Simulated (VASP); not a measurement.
# K3Li (Fm-3m) in VASP: notebook

K3Li is run at these levels: BLYP+D3(BJ), LDA; tasks: single point.

All numbers are computed with VASP 6.6.1; they aren't measurements. Logs are shortened: lines on timing, memory, paths and dates and some standing lists are left out, and cuts for length are marked.

## 1. The cell of the first run

It takes space group Fm-3m (No. 225, cubic). The conventional cell has a = 9.272 Å, b = 9.272 Å, c = 9.272 Å, α = 90.00°, β = 90.00°, γ = 90.00°. Within 5.3 Å of K (site symmetry -43m) lie 10 K at 4.02 to 4.64 Å and 4 Li at 4.02 Å. Within 5.3 Å of K (site symmetry m-3m) lie 8 K at 4.02 Å and 6 Li at 4.64 Å. Within 5.3 Å of Li (site symmetry m-3m) lie 14 K at 4.02 to 4.64 Å.

## 2. Single point, BLYP+D3(BJ)

Input file INCAR:

```
SYSTEM = K3Li
AGGAC    = 1.0          
AGGAX    = 1.0          
ALDAC    = 0.0          
ALDAX    = 1.0          
ALGO     = Normal         ! electronic algorithm
EDIFF    = 1E-6           ! SCF threshold, eV
ENCUT    = 520            ! plane-wave cutoff, eV
GGA      = B5             ! functional
ISIF     = 2              ! what is computed and relaxed
ISMEAR   = -1             ! smearing method
IVDW     = 12             ! dispersion correction
LASPH    = .TRUE.         ! aspherical terms in the spheres
LCHARG   = .FALSE.        ! write CHGCAR
LREAL    = .FALSE.        ! projectors in reciprocal space
LWAVE    = .FALSE.        ! write WAVECAR
NBANDS   = 23             ! bands
NELM     = 100            ! most SCF steps
PREC     = Accurate       ! precision mode
SIGMA    = 0.3            ! smearing width, eV
VDW_A1   = 0.4298       
VDW_A2   = 4.2359       
VDW_S6   = 1.0          
VDW_S8   = 2.6996
```

Input file KPOINTS:

```
k-points
0
G
  3 3 3
  0 0 0
```

Input file POSCAR:

```
K3Li
1.0
    0.0000000000      4.6361593140      4.6361593140
    4.6361593140      0.0000000000      4.6361593140
    4.6361593140      4.6361593140      0.0000000000
K Li
3 1
Direct
    0.2500000000      0.2500000000      0.2500000000
    0.7500000000      0.7500000000      0.7500000000
    0.5000000000      0.5000000000      0.5000000000
    0.0000000000      0.0000000000      0.0000000000
```

Potentials or basis: VASP PAW PBE potentials, release 64 (K_sv, Li_sv).

Command:

```sh
cat potpaw_PBE.64/K_sv/POTCAR potpaw_PBE.64/Li_sv/POTCAR > POTCAR
mpirun -np 1 vasp_std > vasp.out
```

OUTCAR:

```text
SYSTEM = K3Li
   EDIFF = 1E-6
   ENCUT = 520
   GGA = B5
   ISIF = 2
   ISMEAR = -1
   IVDW = 12
   LASPH = .TRUE.
   LREAL = .FALSE.
   NELM = 100
   PREC = Accurate
 IVDW          = 12

 ion  position               nearest neighbor table
   1  0.250  0.250  0.250-
   2  0.750  0.750  0.750-
   3  0.500  0.500  0.500-
   4  0.000  0.000  0.000-

  LATTYP: Found a face centered cubic cell.
 ALAT       =     9.2723186280

  Lattice vectors:

 A1 = (   0.0000000000,   4.6361593140,   4.6361593140)
 A2 = (   4.6361593140,   0.0000000000,   4.6361593140)
 A3 = (   4.6361593140,   4.6361593140,   0.0000000000)

Analysis of symmetry for initial positions (statically):
=====================================================================
 Subroutine PRICEL returns:
 Original cell was already a primitive cell.

 Routine SETGRP: Setting up the symmetry group for a
 face centered cubic supercell.

 Subroutine GETGRP returns: Found 48 space group operations
 (whereof 48 operations were pure point group operations)
 out of a pool of 48 trial point group operations.

The static configuration has the point symmetry O_h .

Analysis of symmetry for dynamics (positions and initial velocities):
=====================================================================
 Subroutine PRICEL returns:
 Original cell was already a primitive cell.

 Routine SETGRP: Setting up the symmetry group for a
 face centered cubic supercell.

 Subroutine GETGRP returns: Found 48 space group operations
 (whereof 48 operations were pure point group operations)
 out of a pool of 48 trial point group operations.

The dynamic configuration has the point symmetry O_h .

 Subroutine INISYM returns: Found 48 space group operations
 (whereof 48 operations are pure point group operations),
 and found     1 'primitive' translations

----------------------------------------------------------------------------------------

                                     Primitive cell

  volume of cell :     199.2990

  direct lattice vectors                    reciprocal lattice vectors
     0.000000000  4.636159314  4.636159314    -0.107847890  0.107847890  0.107847890
     4.636159314  0.000000000  4.636159314     0.107847890 -0.107847890  0.107847890
     4.636159314  4.636159314  0.000000000     0.107847890  0.107847890 -0.107847890

  length of vectors
     6.556519379  6.556519379  6.556519379     0.186798025  0.186798025  0.186798025

  position of ions in fractional coordinates (direct lattice)
     0.250000000  0.250000000  0.250000000
     0.750000000  0.750000000  0.750000000
     0.500000000  0.500000000  0.500000000
     0.000000000  0.000000000  0.000000000

  ion indices of the primitive-cell ions
   primitive index   ion index
                 1           1
                 2           2
                 3           3
                 4           4

----------------------------------------------------------------------------------------

 KPOINTS: k-points

Automatic generation of k-mesh.
 Grid dimensions read from file:
 generate k-points for:    3    3    3

 Generating k-lattice:

  Cartesian coordinates                     Fractional coordinates (reciprocal lattice)
    -0.035949297  0.035949297  0.035949297     0.333333333  0.000000000  0.000000000
     0.035949297 -0.035949297  0.035949297     0.000000000  0.333333333  0.000000000
     0.035949297  0.035949297 -0.035949297     0.000000000  0.000000000  0.333333333

  Length of vectors
     0.062266008  0.062266008  0.062266008

  Shift w.r.t. Gamma in fractional coordinates (k-lattice)
     0.000000000  0.000000000  0.000000000

 Subroutine IBZKPT returns following result:
 ===========================================

 Found      4 irreducible k-points:

 Following reciprocal coordinates:
            Coordinates               Weight
  0.000000  0.000000  0.000000      1.000000
  0.333333  0.000000  0.000000      8.000000
  0.333333  0.333333  0.000000      6.000000
 -0.333333  0.333333  0.000000     12.000000
   k-points           NKPTS =      4   k-points in BZ     NKDIM =      4   number of bands    NBANDS=     23
   number of dos      NEDOS =    301   number of ions     NIONS =      4
   total plane-waves  NPLWV = 125000
   dimension x,y,z NGX =    50 NGY =   50 NGZ =   50
   dimension x,y,z NGXF=   100 NGYF=  100 NGZF=  100
   ions per type =               3   1
   NGX,Y,Z   is equivalent  to a cutoff of  12.68, 12.68, 12.68 a.u.
   NGXF,Y,Z  is equivalent  to a cutoff of  25.36, 25.36, 25.36 a.u.
 SYSTEM =  K3Li
   PREC   = accura    normal or accurate (medium, high low for compatibility)
   ISTART =      0    job   : 0-new  1-cont  2-samecut
   ICHARG =      2    charge: 1-file 2-atom 10-const
   ISPIN  =      1    spin polarized calculation?
   LNONCOLLINEAR =      F non collinear calculations
   LSORBIT =      F    spin-orbit coupling
   LASPH  =      T    aspherical Exc in radial PAW
   ENCUT  =  520.0 eV  38.22 Ry    6.18 a.u.  12.19 12.19 12.19*2*pi/ulx,y,z
   NELM   =    100;   NELMIN=  2; NELMDL= -5     # of ELM steps
   EDIFF  = 0.1E-05   stopping-criterion for ELM
   LREAL  =      F    real-space projection
   EDIFFG = 0.1E-04   stopping-criterion for IOM
   NSW    =      0    number of steps for IOM
   IBRION =     -1    ionic relax: 0-MD 1-quasi-New 2-CG
   NFREE  =      0    steps in history (QN), initial steepest desc. (CG)
   ISIF   =      2    stress and relaxation
   ISYM   =      2    0-nonsym 1-usesym 2-fastsym
   POTIM  = 0.5000    time-step for ionic-motion
   TEBEG  =    0.0;   TEEND  =   0.0 temperature during run
   PSTRESS=    0.0 pullay stress
   NELECT =      30.0000    total number of electrons
   NUPDOWN=      -1.0000    fix difference up-down
   EMIN   =  10.00;   EMAX   =-10.00  energy-range for DOS
   EFERMI =   0.00;   METHOD = LEGACY
   ISMEAR =    -1;   SIGMA  =   0.30  broadening in eV -4-tet -1-fermi 0-gaus
   EFERMI_NEDOS =   21; number of points for ismear=-14 and -15
   IALGO  =     38    algorithm
   IMIX   =      4    mixing-type and parameters
     AMIX     =   0.40;   BMIX     =  1.00
     AMIX_MAG =   1.60;   BMIX_MAG =  1.00
  volume/ion in A,a.u.               =      49.82       336.23
  Fermi-wavevector in a.u.,A,eV,Ry     =   0.870857  1.645681 10.318551  0.758392
  Thomas-Fermi vector in A             =   1.989882
   LORBIT       =      0    0 simple, 1 ext, 2 COOP (PROOUT), +10 PAW based schemes
   GGA     = B5    functional components
   LHFCALC =     F    Hartree Fock is set to
   AEXX    =    0.0000 exact exchange contribution
   IVDW    =    12    specifies the selected vdW correction
   LEPSILON=     F    determine dielectric tensor
   LRPA    =     F    only Hartree local field effects (RPA)
 non-spin polarized calculation
  energy-cutoff  :      520.00
  volume of cell :      199.30
 maximum number of plane-waves:      5396
 NGX is ok and might be reduce to    50
   NGX = 25   NGY = 25   NGZ = 25

 number of electron      30.0000007 magnetization

 Free energy of the ion-electron system (eV)
  ---------------------------------------------------
  ext. energy  EPLUGINS =         0.00000000
  ---------------------------------------------------
  free energy    TOTEN  =        -3.59933577 eV

  energy without entropy =       -2.85408669  energy(sigma->0) =       -3.22671123

 E-fermi :   0.7169     XC(G=0):  -5.9231

 val. band max:        0.5202933508   @ k =   0.3333   0.0000   0.0000
 cond. band min:       0.8711885153   @ k =   0.3333   0.3333   0.0000
 fundamental gap:      0.3508951645
 Fermi energy:         0.7168545154

 k-point     1 :       0.0000    0.0000    0.0000
  band No.  band energies     occupation
      1     -47.2673      2.00000
      2     -31.5253      2.00000
      3     -31.2101      2.00000
      4     -31.2060      2.00000
      5     -15.1152      2.00000
      6     -15.1152      2.00000
[... 15 lines left out ...]
     22       3.1289      0.00064
     23       3.9833      0.00004

 k-point     2 :       0.3333    0.0000    0.0000
  band No.  band energies     occupation
      1     -47.2673      2.00000
      2     -31.5250      2.00000
      3     -31.2093      2.00000
      4     -31.2072      2.00000
      5     -15.1193      2.00000
      6     -15.1193      2.00000
[... 15 lines left out ...]
     22       3.5384      0.00016
     23       3.7469      0.00008

 k-point     3 :       0.3333    0.3333    0.0000
  band No.  band energies     occupation
      1     -47.2673      2.00000
      2     -31.5248      2.00000
      3     -31.2095      2.00000
      4     -31.2072      2.00000
      5     -15.1245      2.00000
      6     -15.1245      2.00000
[... 15 lines left out ...]
     22       3.9728      0.00004
     23       4.6833      0.00000

 k-point     4 :      -0.3333    0.3333    0.0000
  band No.  band energies     occupation
      1     -47.2673      2.00000
      2     -31.5247      2.00000
      3     -31.2084      2.00000
      4     -31.2084      2.00000
      5     -15.1240      2.00000
      6     -15.1219      2.00000
[... 15 lines left out ...]
     22       4.1290      0.00002
     23       4.1300      0.00002

------------------------ aborting loop because EDIFF is reached ----------------------------------------

 Edisp (eV)   -1.37913

 E8    (eV) :    -1.0926

  FORCE on cell =-STRESS in cart. coord.  units (eV):
  Direction    XX          YY          ZZ          XY          YZ          ZX
  --------------------------------------------------------------------------------------
  -------------------------------------------------------------------------------------
  Total      -0.05048    -0.05048    -0.05048    -0.00000    -0.00000    -0.00000
  in kB      -0.40585    -0.40585    -0.40585    -0.00000    -0.00000    -0.00000
  external pressure =       -0.41 kB  Pullay stress =        0.00 kB

 VOLUME and BASIS-vectors are now :
 -----------------------------------------------------------------------------
  energy-cutoff  :      520.00
  volume of cell :      199.30
      direct lattice vectors                 reciprocal lattice vectors
     0.000000000  4.636159314  4.636159314    -0.107847890  0.107847890  0.107847890
     4.636159314  0.000000000  4.636159314     0.107847890 -0.107847890  0.107847890
     4.636159314  4.636159314  0.000000000     0.107847890  0.107847890 -0.107847890

 POSITION                                       TOTAL-FORCE (eV/Angst)
 -----------------------------------------------------------------------------------
      2.31808      2.31808      2.31808        -0.000000     -0.000000     -0.000000
      6.95424      6.95424      6.95424         0.000000      0.000000      0.000000
      4.63616      4.63616      4.63616        -0.000000      0.000000     -0.000000
      0.00000      0.00000      0.00000        -0.000000      0.000000     -0.000000
 -----------------------------------------------------------------------------------
    total drift:                               -0.000000      0.000000      0.000000

  FREE ENERGIE OF THE ION-ELECTRON SYSTEM (eV)
  ---------------------------------------------------
  free  energy   TOTEN  =        -4.9784677056 eV

  energy  without entropy=       -4.2332186257  energy(sigma->0) =       -4.60584317
```

Wall time 1.9 min (1 thread of Intel Xeon 8259CL, shared host); peak memory 0.34 GiB.

What came out:

| Quantity | Value |
| --- | --- |
| Free energy | -4.9785 eV |
| Band gap on the k mesh | zero (bands 15 and 16 overlap by 1.56 eV) |
| Dispersion energy per atom | -0.345 eV |

Caveat: the k points lie up to 0.39 Å⁻¹ apart, too coarse for converged energies and pressures of a metal; the cutoff is under 1.25 times the usual one of these potentials, so pressure, stress and relaxed cells hold a basis-set (Pulay) error; so wide a smearing shifts energies and pressures; the PAW data sets were made with another functional, which shifts forces and pressure a little.

[end of part 1 of 2]

The gap in the log of VASP goes by the Fermi energy; the results here count the filled bands.